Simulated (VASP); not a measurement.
# HgTe: band edges, masses and strain

Wanted: where the band edges of HgTe lie, how heavy the carriers are and how strain moves the gap. The start is a cell from a database of measured crystal structures.

Main program and level: VASP 6.6.1; PBE; plane waves and PAW (Hg, Te), in the first sound run; inputs show where later runs differ.

The database entry behind the starting cell differs from later determinations by our own check (about 0.5 % short), so it need not match the best structure at ambient conditions.

## Step 1: Starting point

It takes space group F-43m (No. 216, cubic). The conventional cell has a = 6.429 Å, b = 6.429 Å, c = 6.429 Å, α = 90.00°, β = 90.00°, γ = 90.00°. Hg has 4 Te at 2.78 Å nearest. Te has 4 Hg at 2.78 Å nearest. Farther neighbours and most contacts between anions are not listed.

## Step 2: Relaxation of the atoms

The cell is kept as given; the atoms are relaxed first, so that no residual force shifts the band edges.

INCAR reads:

```
SYSTEM = HgTe
PREC = Accurate
ENCUT = 400
EDIFF = 1E-06
NELM = 100
ISMEAR = 0
SIGMA = 0.02
LREAL = .FALSE.
ALGO = Normal
GGA = PE
NBANDS = 15
LORBIT = 11
LWAVE = .FALSE.
LCHARG = .FALSE.
KPAR = 4
IBRION = 2
NSW = 40
ISIF = 2
EDIFFG = -0.005
```

POSCAR reads:

```
HgTe
1.0
    0.0000000000      3.2145000000      3.2145000000
    3.2145000000      0.0000000000      3.2145000000
    3.2145000000      3.2145000000      0.0000000000
Hg Te
1 1
Direct
    0.0000000000      0.0000000000      0.0000000000
    0.7500000000      0.7500000000      0.7500000000
```

KPOINTS reads:

```
Automatic mesh
0
Gamma
8 8 8
0 0 0
```

The projector-augmented-wave data sets are Hg and Te (PBE family, release 64).

The run is started by

```sh
$ mpirun -np 4 vasp_std
```

Output:

```text
[banner, memory and clock lines left out]
running    4 mpi-ranks, on    1 nodes
 distrk:  each k-point on    1 cores,    4 groups
 distr:  one band on    1 cores,    1 groups

 POSCAR found type information on POSCAR HgTe
 POSCAR found :  2 types and       2 ions
 LDA part: xc-table for (Slater+PW92), standard interpolation
 POSCAR, INCAR and KPOINTS ok, starting setup
 FFT: planning ... GRIDC
 FFT: planning ... GRID_SOFT
 FFT: planning ... GRID
 WAVECAR not read
 entering main loop
       N       E                     dE             d eps       ncg     rms          rms(c)
DAV:   1     0.898993966138E+02    0.89899E+02   -0.70958E+03   886   0.843E+02
DAV:   2    -0.750249729974E+00   -0.90650E+02   -0.86187E+02  1003   0.218E+02
DAV:   3    -0.374002068517E+01   -0.29898E+01   -0.29833E+01  1038   0.415E+01
DAV:   4    -0.376935474820E+01   -0.29334E-01   -0.29333E-01  1332   0.366E+00
DAV:   5    -0.376941620722E+01   -0.61459E-04   -0.61459E-04  1101   0.153E-01    0.797E+00
DAV:   6    -0.356190436478E+01    0.20751E+00   -0.42809E-01   940   0.919E+00    0.628E+00
DAV:   7    -0.355398870690E+01    0.79157E-02   -0.10770E-01   961   0.236E+00    0.223E+00
DAV:   8    -0.355309466962E+01    0.89404E-03   -0.11684E-02   982   0.131E+00    0.595E-01
DAV:   9    -0.355311064004E+01   -0.15970E-04   -0.76767E-04  1115   0.330E-01    0.142E-01
DAV:  10    -0.355313944312E+01   -0.28803E-04   -0.87334E-05   990   0.857E-02    0.524E-02
DAV:  11    -0.355315559605E+01   -0.16153E-04   -0.40566E-05   996   0.517E-02    0.436E-02
DAV:  12    -0.355315315724E+01    0.24388E-05   -0.51283E-06   982   0.221E-02    0.211E-02
DAV:  13    -0.355315299760E+01    0.15964E-06   -0.63551E-07   708   0.425E-03
   1 F= -.35531530E+01 E0= -.35531229E+01  d E =-.355315E+01
 curvature:   0.00 expect dE= 0.000E+00 dE for cont linesearch  0.000E+00
 trial: gam= 0.00000 g(F)=  0.392E-47 g(S)=  0.000E+00 ort = 0.000E+00 (trialstep = 0.100E+01)
 search vector abs. value=  0.100E-09
 reached required accuracy - stopping structural energy minimisation
```

Wall time 11 s (4 MPI ranks of Intel Xeon Platinum 8488C (Sapphire Rapids), shared host); peak memory 0.68 GiB; 40 s of CPU time.

Lines that name or quote the potential files are left out of all logs, and their timing lines are given in words.

From OUTCAR (step 2):

```text
ion  position               nearest neighbor table
   1  0.000  0.000  0.000-   2 2.78   2 2.78   2 2.78   2 2.78
   2  0.750  0.750  0.750-   1 2.78   1 2.78   1 2.78   1 2.78

  LATTYP: Found a face centered cubic cell.
 ALAT       =     6.4290000000

 Subroutine GETGRP returns: Found 24 space group operations
 (whereof 24 operations were pure point group operations)

The static configuration has the point symmetry T_d .

 Found     29 irreducible k-points:

   k-points           NKPTS =     29   k-points in BZ     NKDIM =     29   number of bands    NBANDS=     15

   dimension x,y,z NGX =    30 NGY =   30 NGZ =   30
   dimension x,y,z NGXF=    60 NGYF=   60 NGZF=   60

   ENCUT  =  400.0 eV  29.40 Ry    5.42 a.u.   7.41  7.41  7.41*2*pi/ulx,y,z

   NELECT =      18.0000    total number of electrons

 k-points in reciprocal lattice and weights: Automatic mesh
   0.00000000  0.00000000  0.00000000       0.002
   0.12500000  0.00000000  0.00000000       0.016
   0.25000000  0.00000000  0.00000000       0.016
   0.37500000  0.00000000  0.00000000       0.016
   0.50000000  0.00000000  0.00000000       0.008
   0.12500000  0.12500000  0.00000000       0.012
   0.25000000  0.12500000  0.00000000       0.047
   0.37500000  0.12500000  0.00000000       0.047
   0.50000000  0.12500000  0.00000000       0.047
[...]
-0.37500000  0.50000000  0.12500000       0.023
  -0.25000000  0.50000000  0.25000000       0.012

 average (electrostatic) potential at core
       1 -40.2771       2 -91.2142

 E-fermi :   3.2804

 k-point     1 :       0.0000    0.0000    0.0000
  band No.  band energies     occupation
    ...
      6      -3.6290      2.00000
      7       2.5876      2.00000
      8       3.2743      1.33333
      9       3.2743      1.33333
     10       3.2743      1.33333
     11       7.4718      0.00000
     12       7.4718      0.00000
     13       7.4718      0.00000
     14       9.7468      0.00000
     15      12.8486      0.00000

 k-point     2 :       0.1250    0.0000    0.0000
  band No.  band energies     occupation
    ...
      5      -3.6313      2.00000
      6      -3.6313      2.00000
      7       1.4207      2.00000
      8       3.0924      2.00000
      9       3.0924      2.00000
     10       3.9591      0.00000
     11       7.4145      0.00000
     12       7.7099      0.00000
     13       7.7099      0.00000
     14      10.6852      0.00000
    ...

 k-point     3 :       0.2500    0.0000    0.0000
  band No.  band energies     occupation
    ...
      5      -3.6303      2.00000
      6      -3.6303      2.00000
      7      -0.1422      2.00000
      8       2.7110      2.00000
      9       2.7110      2.00000
     10       4.1549      0.00000
     11       8.1193      0.00000
     12       8.1193      0.00000
     13       8.2079      0.00000
     14      11.0669      0.00000
    ...

  Total        1.9137686      1.9137686      1.9137686     -0.0000000     -0.0000000     -0.0000000
  in kB       46.1561646     46.1561646     46.1561646     -0.0000000     -0.0000000     -0.0000000
  external PRESSURE =      46.1561646 kB  Pullay stress =       0.0000000 kB

  energy-cutoff  :      400.00
  volume of cell :       66.43
      direct lattice vectors                 reciprocal lattice vectors
     0.000000000  3.214500000  3.214500000    -0.155545186  0.155545186  0.155545186
     3.214500000  0.000000000  3.214500000     0.155545186 -0.155545186  0.155545186
     3.214500000  3.214500000  0.000000000     0.155545186  0.155545186 -0.155545186

 POSITION                                       TOTAL-FORCE (eV/Angst)
 -----------------------------------------------------------------------------------
      0.00000      0.00000      0.00000         0.000000      0.000000      0.000000
      4.82175      4.82175      4.82175        -0.000000     -0.000000     -0.000000
 -----------------------------------------------------------------------------------
    total drift:                               -0.000000     -0.000000     -0.000000

  FREE ENERGIE OF THE ION-ELECTRON SYSTEM (eV)
  ---------------------------------------------------
  free  energy   TOTEN  =        -3.5531529976 eV

  energy  without entropy=       -3.5530927389  energy(sigma->0) =       -3.55312287

 reached required accuracy - stopping structural energy minimisation

 total charge
# of ion       s       p       d       tot
------------------------------------------
    1        0.752   0.436   9.356  10.544
    2        1.368   1.989   0.035   3.392
--------------------------------------------------
tot          2.120   2.425   9.391  13.936

[... 3 further parts left out ...]
```

The k-mesh is coarse for a metal. The run keeps the 24 symmetry operations of its start, so it cannot find a distortion of lower symmetry.

The forces vanish from the start, and no atom moves.

This step gave:

```yaml
scf_cycles: 13
electrons: 18
bands: 15
irreducible_k_points: 29
symmetry_operations: 24
free_energy_toten: -3.553 eV
fermi_energy: 3.280 eV
pressure: 4.616 GPa
metallic: yes
```

## Step 3: Bands on a dense mesh

A dense even mesh and a path are solved together, since either alone can miss a band edge.

INCAR: that of step 2 with these lines changed.

```diff
@@ -10,3 +10,3 @@
 GGA = PE
-NBANDS = 15
+NBANDS = 21
 LORBIT = 11
@@ -15,5 +15,2 @@
 KPAR = 4
-IBRION = 2
-NSW = 40
 ISIF = 2
-EDIFFG = -0.005
```

POSCAR is that of step 2.

KPOINTS reads:

```
Automatic mesh
0
Gamma
10 10 10
0 0 0
```

KPOINTS_OPT reads:

```
Line mode
24
Line-mode
Reciprocal
  0.00000000   0.00000000   0.00000000 GAMMA
  0.50000000   0.00000000   0.50000000 X

  0.50000000   0.00000000   0.50000000 X
  0.50000000   0.25000000   0.75000000 W

  0.50000000   0.25000000   0.75000000 W
  0.37500000   0.37500000   0.75000000 K

  0.37500000   0.37500000   0.75000000 K
  0.00000000   0.00000000   0.00000000 GAMMA

  0.00000000   0.00000000   0.00000000 GAMMA
  0.50000000   0.50000000   0.50000000 L

  0.50000000   0.50000000   0.50000000 L
  0.62500000   0.25000000   0.62500000 U

  0.62500000   0.25000000   0.62500000 U
  0.50000000   0.25000000   0.75000000 W

  0.50000000   0.25000000   0.75000000 W
  0.50000000   0.50000000   0.50000000 L

  0.50000000   0.50000000   0.50000000 L
  0.37500000   0.37500000   0.75000000 K

  0.62500000   0.25000000   0.62500000 U
  0.50000000   0.00000000   0.50000000 X
```

The run is started by

```sh
$ mpirun -np 4 vasp_std
```

Output:

```text
[... set-up lines as in an earlier step ...]
 entering main loop
       N       E                     dE             d eps       ncg     rms          rms(c)
DAV:   1     0.942043967305E+02    0.94204E+02   -0.67786E+03  1982   0.603E+02
DAV:   2    -0.360407588245E+00   -0.94565E+02   -0.88567E+02  2259   0.174E+02
DAV:   3    -0.373951348572E+01   -0.33791E+01   -0.33621E+01  2387   0.332E+01
DAV:   4    -0.377093143051E+01   -0.31418E-01   -0.31414E-01  2591   0.299E+00
DAV:   5    -0.377113161535E+01   -0.20018E-03   -0.20018E-03  2402   0.193E-01    0.797E+00
DAV:   6    -0.356468139346E+01    0.20645E+00   -0.28431E-01  2269   0.657E+00    0.615E+00
DAV:   7    -0.355594911508E+01    0.87323E-02   -0.83763E-02  2339   0.163E+00    0.223E+00
DAV:   8    -0.355519642927E+01    0.75269E-03   -0.10330E-02  2257   0.936E-01    0.413E-01
DAV:   9    -0.355519931858E+01   -0.28893E-05   -0.65215E-04  2312   0.254E-01    0.110E-01
DAV:  10    -0.355522691588E+01   -0.27597E-04   -0.82475E-05  2242   0.658E-02    0.400E-02
DAV:  11    -0.355524006854E+01   -0.13153E-04   -0.32380E-05  2184   0.379E-02    0.408E-02
DAV:  12    -0.355523846054E+01    0.16080E-05   -0.33754E-06  2299   0.156E-02    0.208E-02
DAV:  13    -0.355523803747E+01    0.42306E-06   -0.78320E-07  1878   0.440E-03
   1 F= -.35552380E+01 E0= -.35552226E+01  d E =-.308525E-04
 Start KPOINTS_OPT (optional k-point list driver)
k-point batch [1-47\240]
       N       E                     dE             ncg
DAV:   1     0.222515303419E+04   -0.15330E+05     2022
DAV:   2    -0.222644655719E+04   -0.44516E+04     2249
DAV:   3    -0.238388408703E+04   -0.15744E+03     2401
DAV:   4    -0.238532148318E+04   -0.14374E+01     2596
DAV:   5    -0.238533366358E+04   -0.12180E-01     2434
DAV:   6    -0.238533398469E+04   -0.32111E-03     2463
DAV:   7    -0.238533399490E+04   -0.10212E-04     2190
DAV:   8    -0.238533399523E+04   -0.33299E-06     1724
[...]
k-point batch [236-240\240]
       N       E                     dE             ncg
DAV:   1     0.204909816201E+05   -0.25095E+04      210
DAV:   2     0.200168367415E+05   -0.47414E+03      235
```

It took 67 s on 4 MPI ranks; peak memory 0.86 GiB.

OUTCAR, selected parts (step 3):

```text
The static configuration has the point symmetry T_d .

 Found     47 irreducible k-points:

   k-points           NKPTS =     47   k-points in BZ     NKDIM =     47   number of bands    NBANDS=     21

   NELECT =      18.0000    total number of electrons

 E-fermi :   3.2795

 k-point     1 :       0.0000    0.0000    0.0000
  band No.  band energies     occupation
    ...
      6      -3.6291      2.00000
      7       2.5871      2.00000
      8       3.2734      1.33333
      9       3.2734      1.33333
     10       3.2734      1.33333
     11       7.4714      0.00000
     12       7.4714      0.00000
     13       7.4714      0.00000
     14       9.7460      0.00000
     15      12.8482      0.00000
    ...

 k-point     2 :       0.1000    0.0000    0.0000
  band No.  band energies     occupation
    ...
      5      -3.6307      2.00000
      6      -3.6307      2.00000
      7       1.7220      2.00000
      8       3.1528      2.00000
      9       3.1528      2.00000
     10       3.8331      0.00000
     11       7.3890      0.00000
     12       7.6310      0.00000
     13       7.6310      0.00000
     14      10.4139      0.00000
    ...

  Total        1.9085320      1.9085320      1.9085320      0.0000000      0.0000000     -0.0000000
  in kB       46.0298683     46.0298683     46.0298683      0.0000000      0.0000000     -0.0000000
  external PRESSURE =      46.0298683 kB  Pullay stress =       0.0000000 kB

  FREE ENERGIE OF THE ION-ELECTRON SYSTEM (eV)
  ---------------------------------------------------
  free  energy   TOTEN  =        -3.5552380375 eV

  energy  without entropy=       -3.5552071850  energy(sigma->0) =       -3.55522261

 total charge
# of ion       s       p       d       tot
------------------------------------------
    1        0.753   0.436   9.356  10.544
    2        1.368   1.988   0.035   3.392
--------------------------------------------------
tot          2.121   2.424   9.391  13.935

[... 7 parts as in an earlier step ...]

[... 6 further parts left out ...]
```

This step gave:

```
bands                : 21
irreducible k-points : 47
free energy (TOTEN)  : -3.555 eV
pressure             : 4.603 GPa
```

Electronic bands along the path, in eV, zero at the Fermi level; # counts the bands kept:

```csv
point,#5,#6,#7,#8,#9,#10,#11,#12
Γ,-6.91,-0.69,-0.01,-0.01,-0.01,4.19,4.19,4.19
0.48 of the way,-6.88,-3.29,-1.29,-1.29,1.96,2.97,6.06,6.06
X,-6.44,-5.53,-2.35,-2.35,1.88,2.44,8.27,8.92
0.48 of the way,-6.35,-5.58,-2.55,-2.49,2.40,3.10,7.20,7.35
W,-6.26,-5.63,-2.76,-2.63,3.16,4.61,5.29,6.13
0.52 of the way,-6.32,-5.59,-2.94,-2.24,2.68,4.13,6.18,6.63
K,-6.35,-5.57,-3.01,-1.95,2.24,4.02,7.03,7.20
0.48 of the way,-6.87,-3.92,-1.95,-0.65,1.82,4.61,5.04,5.18
Γ,-6.91,-0.69,-0.01,-0.01,-0.01,4.19,4.19,4.19
0.52 of the way,-6.91,-3.56,-0.60,-0.60,0.87,4.87,4.87,5.04
L,-6.59,-5.61,-1.03,-1.03,0.70,5.01,5.01,6.86
0.48 of the way,-6.54,-5.49,-2.29,-1.37,1.91,4.47,5.73,6.71
U,-6.35,-5.57,-3.01,-1.95,2.24,4.02,7.03,7.20
0.48 of the way,-6.32,-5.59,-2.94,-2.24,2.68,4.13,6.18,6.63
W,-6.26,-5.63,-2.76,-2.63,3.16,4.61,5.29,6.13
0.48 of the way,-6.50,-5.46,-2.57,-1.64,2.34,4.39,5.59,7.17
L,-6.59,-5.61,-1.03,-1.03,0.70,5.01,5.01,6.86
0.48 of the way,-6.54,-5.49,-2.29,-1.37,1.91,4.47,5.73,6.71
K,-6.35,-5.57,-3.01,-1.95,2.24,4.02,7.03,7.20
jump to U,-6.35,-5.57,-3.01,-1.95,2.24,4.02,7.03,7.20
0.48 of the way,-6.38,-5.56,-2.65,-2.24,2.08,2.93,7.58,8.18
X,-6.44,-5.53,-2.35,-2.35,1.88,2.44,8.27,8.92
```

Of the projections kept (Hg, Te), the largest for each band there; the rest of the weight can lie on other orbitals:

```csv
point,#5,#6,#7,#8,#9,#10,#11,#12
Γ,Hg 1.00,Hg 0.63,Te 0.73,Te 0.73,Te 0.73,Hg 0.72,Hg 0.72,Hg 0.72
X,Hg 0.92,Hg 0.78,Te 0.71,Te 0.71,Hg 0.57,Hg 0.65,Te 0.82,Hg 0.50
W,Hg 0.92,Hg 0.71,Te 0.72,Te 0.62,Te 0.58,Te 0.67,Hg 0.65,Hg 0.56
K,Hg 0.92,Hg 0.72,Te 0.65,Te 0.70,Hg 0.55,Te 0.59,Te 0.54,Te 0.55
Γ,Hg 1.00,Hg 0.63,Te 0.73,Te 0.73,Te 0.73,Hg 0.72,Hg 0.72,Hg 0.72
L,Hg 0.96,Hg 0.57,Te 0.71,Te 0.71,Hg 0.61,Hg 0.62,Hg 0.62,Te 0.64
```

At 4.6 GPa the cell is away from the equilibrium volume of this level: left free, it would expand.

[end of part 1 of 3]

[Lines on the potential files, build, host, timing and source positions are cut from VASP's logs without a mark.]

[Logs are printed without paths, hosts, clocks, repeated set-up lines and the standing remarks that a program may print on its own settings, such as how far it seeks lower states.]

[Hosts, paths, dates, database ids (printed as entryN), source tags and the programs' standing remarks are cut or masked in the printed files.]

[In band tables of VASP the shares of atoms and orbitals are scaled to a sum of 1 inside the atoms' spheres.]
